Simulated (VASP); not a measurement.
# PtAu in VASP: settings compared

Aim: see how the results for PtAu move with the level of theory and the settings. Levels: RPBE, revPBE, LDA. Tasks: relaxation of the atoms.

Everything below comes from runs of VASP 6.6.1. Logs are shortened: lines on timing, memory, paths and dates and some standing lists are left out, and cuts for length are marked.

### Step 1. The structure

The cell holds a slab with vacuum, 6 atoms: a = 2.819 Å, b = 2.819 Å, c = 26.884 Å, α = 90.00°, β = 90.00°, γ = 120.00°.

### Step 2. Relaxation of the atoms, RPBE

The input, INCAR:

```
SYSTEM = PtAu
  PREC = Accurate
  ENCUT = 520
  EDIFF = 1E-6
  ISMEAR = -1
  SIGMA = 0.05
  LREAL = .False.
  LASPH = .True.
  NELM = 60
  ALGO = Normal
  ISIF = 2
  LWAVE = .False.
  LCHARG = .False.
  LDIPOL = .True.
  IDIPOL = 3
  DIPOL = 0.5 0.5 0.500
  GGA = RP
  IBRION = 2
  NSW = 40
  EDIFFG = -0.02
```

The input, KPOINTS:

```
regular mesh
0
Gamma
  8 8 1
  0 0 0
```

The input, POSCAR:

```
PtAu
1.0
    2.8192956260      0.0000000000      0.0000000000
   -1.4096478130      2.4415816329      0.0000000000
    0.0000000000      0.0000000000     26.8835143118
Pt Au
3 3
Selective dynamics
Direct
    0.3333333333      0.6666666667      0.2789813829  F F F
    0.0000000000      0.0000000000      0.4557962766  F F F
    0.6666666667      0.3333333333      0.6326111703  T T T
    0.6666666667      0.3333333333      0.3673888297  F F F
    0.3333333333      0.6666666667      0.5442037234  T T T
    0.0000000000      0.0000000000      0.7210186171  T T T
```

Potentials or basis: VASP PAW PBE potentials, release 64 (Pt, Au).

On the command line:

```sh
> cat potpaw_PBE.64/Pt/POTCAR potpaw_PBE.64/Au/POTCAR > POTCAR
> mpirun -np 1 vasp_std > vasp.out
```

OUTCAR:

```text
SYSTEM = PtAu
   PREC = Accurate
   ENCUT = 520
   EDIFF = 1E-6
   ISMEAR = -1
   LREAL = .False.
   LASPH = .True.
   NELM = 60
   ISIF = 2
   GGA = RP
   IBRION = 2
   NSW = 40
   EDIFFG = -0.02

 ion  position               nearest neighbor table
   1  0.333  0.667  0.279-   4 2.88   4 2.88   4 2.88
   2  0.000  0.000  0.456-   5 2.88   5 2.88   5 2.88   4 2.88   4 2.88   4 2.88
   3  0.667  0.333  0.633-   6 2.88   6 2.88   6 2.88   5 2.88   5 2.88   5 2.88
   4  0.667  0.333  0.367-   1 2.88   1 2.88   1 2.88   2 2.88   2 2.88   2 2.88
   5  0.333  0.667  0.544-   2 2.88   2 2.88   2 2.88   3 2.88   3 2.88   3 2.88
   6  0.000  0.000  0.721-   3 2.88   3 2.88   3 2.88

  LATTYP: Found a hexagonal cell.
 ALAT       =     2.8192956260
 C/A-ratio  =     9.5355428724

  Lattice vectors:

 A1 = (   2.8192956260,   0.0000000000,   0.0000000000)
 A2 = (  -1.4096478130,   2.4415816329,   0.0000000000)
 A3 = (   0.0000000000,   0.0000000000,  26.8835143118)

Analysis of symmetry for initial positions (statically):
=====================================================================
 Subroutine PRICEL returns:
 Original cell was already a primitive cell.

 Routine SETGRP: Setting up the symmetry group for a
 hexagonal supercell.

 Subroutine GETGRP returns: Found  6 space group operations
 (whereof  6 operations were pure point group operations)
 out of a pool of 24 trial point group operations.

The static configuration has the point symmetry C_3v.

Analysis of symmetry for dynamics (positions and initial velocities):
=====================================================================
 Subroutine PRICEL returns:
 Original cell was already a primitive cell.

 Routine SETGRP: Setting up the symmetry group for a
 hexagonal supercell.

 Subroutine GETGRP returns: Found  6 space group operations
 (whereof  6 operations were pure point group operations)
 out of a pool of 24 trial point group operations.

The dynamic configuration has the point symmetry C_3v.

[... 149 lines left out ...]
  ---------------------------------------------------
  ext. energy  EPLUGINS =         0.00000000
  ---------------------------------------------------
  free energy    TOTEN  =       -23.29508882 eV

  energy without entropy =      -23.23569154  energy(sigma->0) =      -23.26539018

------------------------ aborting loop because EDIFF is reached ----------------------------------------

  FORCE on cell =-STRESS in cart. coord.  units (eV):
  Direction    XX          YY          ZZ          XY          YZ          ZX
  --------------------------------------------------------------------------------------
  -------------------------------------------------------------------------------------
  Total        2.1664840      2.1664840      3.7769747     -0.0000000      0.0000000      0.0000000
  in kB       18.7572066     18.7572066     32.7006773     -0.0000000      0.0000000      0.0000000
  external PRESSURE =      23.4050302 kB  Pullay stress =       0.0000000 kB
[... 69 lines left out ...]
 number of electron      62.9999998 magnetization

------------------------ aborting loop because EDIFF is reached ----------------------------------------

 vacuum level on the upper side and lower side of the slab       (xc-potential included)        -0.347        -0.029

  FORCE on cell =-STRESS in cart. coord.  units (eV):
  Direction    XX          YY          ZZ          XY          YZ          ZX
  --------------------------------------------------------------------------------------
  -------------------------------------------------------------------------------------
  Total        1.7279679      1.7279679      3.0718559      0.0000000      0.0000000      0.0000000
  in kB       14.9605773     14.9605773     26.5958278      0.0000000      0.0000000      0.0000000
  external PRESSURE =      18.8389941 kB  Pullay stress =       0.0000000 kB
[... 21 lines left out ...]
  FREE ENERGIE OF THE ION-ELECTRON SYSTEM (eV)
  ---------------------------------------------------
  free  energy   TOTEN  =       -23.3128917325 eV

  energy  without entropy=      -23.2542685574  energy(sigma->0) =      -23.28358014

 dipolmoment           0.000000      0.000000      0.013026 electrons x Angstroem

[... ionic steps 4 to 8 ...]

--------------------------------------- Ionic step        9  -------------------------------------------

 number of electron      62.9999995 magnetization

------------------------ aborting loop because EDIFF is reached ----------------------------------------
[... 75 lines left out ...]
--------------------------------------- Ionic step       11  -------------------------------------------

 number of electron      62.9999995 magnetization

 dipolmoment           0.000000      0.000000     -0.011038 electrons x Angstroem

 Free energy of the ion-electron system (eV)
  ---------------------------------------------------
  ext. energy  EPLUGINS =         0.00000000
  ---------------------------------------------------
  free energy    TOTEN  =       -23.33730535 eV

  energy without entropy =      -23.28000055  energy(sigma->0) =      -23.30865295

 E-fermi :   2.4786     XC(G=0):  -7.5314

 val. band max:        2.4503430084   @ k =   0.1250   0.0000   0.0000
 cond. band min:       2.4890161540   @ k =   0.3750   0.0000   0.0000
 fundamental gap:      0.0386731456
 Fermi energy:         2.4786338703

 k-point     1 :       0.0000    0.0000    0.0000
  band No.  band energies     occupation
      1      -6.5187      2.00000
      2      -5.9243      2.00000
      3      -5.1537      2.00000
      4      -4.4552      2.00000
      5      -4.1672      2.00000
      6      -4.1257      2.00000
[... 389 lines left out ...]
     36       7.3851      0.00000
     37       8.1219      0.00000

------------------------ aborting loop because EDIFF is reached ----------------------------------------

 vacuum level on the upper side and lower side of the slab       (xc-potential included)        -0.232         0.102

  FORCE on cell =-STRESS in cart. coord.  units (eV):
  Direction    XX          YY          ZZ          XY          YZ          ZX
  --------------------------------------------------------------------------------------
  -------------------------------------------------------------------------------------
  Total        0.6402907      0.6402907      1.3640717      0.0000000      0.0000000      0.0000000
  in kB        5.5435740      5.5435740     11.8099990      0.0000000      0.0000000      0.0000000
  external PRESSURE =       7.6323823 kB  Pullay stress =       0.0000000 kB
[... 21 lines left out ...]
  FREE ENERGIE OF THE ION-ELECTRON SYSTEM (eV)
  ---------------------------------------------------
  free  energy   TOTEN  =       -23.3373053518 eV

  energy  without entropy=      -23.2800005460  energy(sigma->0) =      -23.30865295

 reached required accuracy - stopping structural energy minimisation

 vacuum level on the upper side and lower side of the slab         7.771         8.101
```

CONTCAR:

```text
PtAu
   1.00000000000000
     2.8192956260000002    0.0000000000000000    0.0000000000000000
    -1.4096478130000001    2.4415816329000002    0.0000000000000000
     0.0000000000000000    0.0000000000000000   26.8835143117999991
  Pt              Au
     3     3
Selective dynamics
Direct
     0.3333333332999970    0.6666666667000030    0.2789813828999996   F   F   F
     0.0000000000000000    0.0000000000000000    0.4557962765999974   F   F   F
     0.6666666667000030    0.3333333332999970    0.6374263947635664   T   T   T
     0.6666666667000030    0.3333333332999970    0.3673888296999976   F   F   F
     0.3333333332999970    0.6666666667000030    0.5463275624062669   T   T   T
     0.0000000000000000    1.0000000000000000    0.7301361287500338   T   T   T

  0.00000000E+00  0.00000000E+00  0.00000000E+00
  0.00000000E+00  0.00000000E+00  0.00000000E+00
  0.00000000E+00  0.00000000E+00  0.00000000E+00
  0.00000000E+00  0.00000000E+00  0.00000000E+00
  0.00000000E+00  0.00000000E+00  0.00000000E+00
  0.00000000E+00  0.00000000E+00  0.00000000E+00
```

It took 16 min on 1 thread of Intel Xeon Platinum 8488C (Sapphire Rapids), shared host; peak memory 0.37 GiB.

What came out:

- Free energy: -23.3373 eV
- Energy gained by relaxing: 7.0 meV/atom
- Ionic steps: 11
- Band gap on the k mesh: none (metal or under the smearing width)

The path:
| step | energy change (eV) | largest force (eV/Å) | pressure (GPa) |
| --- | --- | --- | --- |
| 1 | 0.0000 | 0.4596 | 2.34 |
| 2 | -0.0095 | 0.3252 | 2.18 |
| 3 | -0.0178 | 0.3063 | 1.88 |
| 4 | -0.0227 | 0.3055 | 1.76 |
| 5 | -0.0247 | 0.3047 | 1.63 |
| 6 | -0.0295 | 0.3037 | 1.50 |
| 7 | -0.0390 | 0.3020 | 1.14 |
| 8 | -0.0395 | 0.4350 | 0.52 |
| 9 | -0.0421 | 0.3180 | 0.78 |
| 10 | -0.0421 | 0.3098 | 0.80 |
| 11 | -0.0422 | 0.3045 | 0.76 |

Final structure:
```
Pt Au
1.0
     2.81930    0.00000    0.00000
    -1.40965    2.44158    0.00000
     0.00000    0.00000   26.88351
Pt Au
3 3
Direct
  0.33333 0.66667 0.27898
  0.00000 0.00000 0.45580
  0.66667 0.33333 0.63743
  0.66667 0.33333 0.36739
  0.33333 0.66667 0.54633
  0.00000 0.00000 0.73014
```

Caveat: the PAW data sets were made with another functional, which shifts forces and pressure a little. The run has no spin-orbit coupling, so splittings on Au, Pt are missing.

(Continued in part 2 of 2.)
